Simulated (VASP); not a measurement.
## CaAs2Pd2: electronic free energy of the static lattice less the lowest against volume, fitted and tested on a withheld row

System: CaAs2Pd2, 1 Ca, 2 As and 2 Pd in the cell, space group I4/mmm. From the study “CaAs2Pd2 with rev-vdW-DF2: from relaxation to properties”.

Method: rev-vdW-DF2; plane waves and PAW (Ca_sv, As, Pd) (VASP 6.6.1). Settings shared by all rows: PAW datasets (Ca_sv, As, Pd), PAW release PBE 64, 7×7×7 k-mesh, ENCUT 400 eV, ISMEAR 1, SIGMA 0.2 eV. Spin-orbit coupling is left out; it would split some degenerate bands. Modes at Γ alone can't show that the crystal is stable at other wave vectors. No search among competing phases was made, and a listed structure need not be the one stable at ambient conditions. All values are for a static lattice at zero temperature.

Each row is one run; the cell is scaled evenly and the fractional positions agree within 0.0002.

The table, with one value held back:

| volume (Å³/atom) | electronic free energy of the static lattice less the lowest (meV/atom) |
| --- | --- |
| 17.921 | 25.53 |
| 18.302 | 11.23 |
| 18.683 | ? |
| 19.065 | 0.00 |
| 19.446 | 1.89 |
| 19.827 | 8.07 |
| 20.208 | 18.06 |

Q: What electronic free energy of the static lattice less the lowest should the row at volume = 18.683 Å³/atom hold? Fit a suitable law to the other rows.

**Law.** Energy against volume follows the Birch–Murnaghan form, which is a polynomial in the Eulerian strain: third order, a cubic in t = (V/19.065)^(−2/3) − 1. In symbols, E = c0 + c1 t + c2 t² + c3 t³, with electronic free energy of the static lattice less the lowest in meV/atom.

**Fit.** Least squares on 6 rows gives c0 = 0.0059921, c1 = 31.7175, c2 = 13455.3 and c3 = 4325.91.

| volume (Å³/atom) | t | computed | fit | computed − fit |
| --- | --- | --- | --- | --- |
| 17.921 | 0.042117 | 25.53 | 25.532 | -0.002 |
| 18.302 | 0.027603 | 11.23 | 11.225 | 0.005 |
| 19.065 | 0 | 0.00 | 0.006 | -0.006 |
| 19.446 | -0.013105 | 1.89 | 1.891 | -0.001 |
| 19.827 | -0.025789 | 8.07 | 8.062 | 0.008 |
| 20.208 | -0.038073 | 18.06 | 18.063 | -0.003 |

The slope vanishes at t = -0.001179, so the minimum lies at V = 19.065 × (1 + t)^(−3/2) = 19.1 Å³/atom. There B = V d²E/dV² = (4/9)(1 + t)² (d²E/dt²) / V = 100 GPa.

Shape and fractional positions are held, so this modulus can lie above that of a cell free to relax.

**Prediction.** At volume = 18.683 Å³/atom, t = 0.013585, so the law predicts 2.931 meV/atom. The computed value is 2.92 meV/atom, 0.011 below the prediction. The row lies between fitted rows, so this is an interpolation. The miss is 2.2 times the rms residual of the fit, 0.005.

Measured cost of this study's runs, whether or not they are used above (VASP, SCF, rev-vdW-DF2, CaAs2Pd2, 5 atoms, k-mesh 7×7×7, cutoff 400 eV): 7 runs, 93 s to 1.9 min each, on 4 MPI ranks of AMD EPYC 7R43 (Zen 3), shared host.

[Hosts, paths, dates, database ids (printed as entryN), source tags and the programs' standing remarks are cut or masked in the printed files.]

[A measured line is paired with the nearest computed mode of its activity, which favours agreement.]

[In band tables of VASP the shares of atoms and orbitals are scaled to a sum of 1 inside the atoms' spheres.]
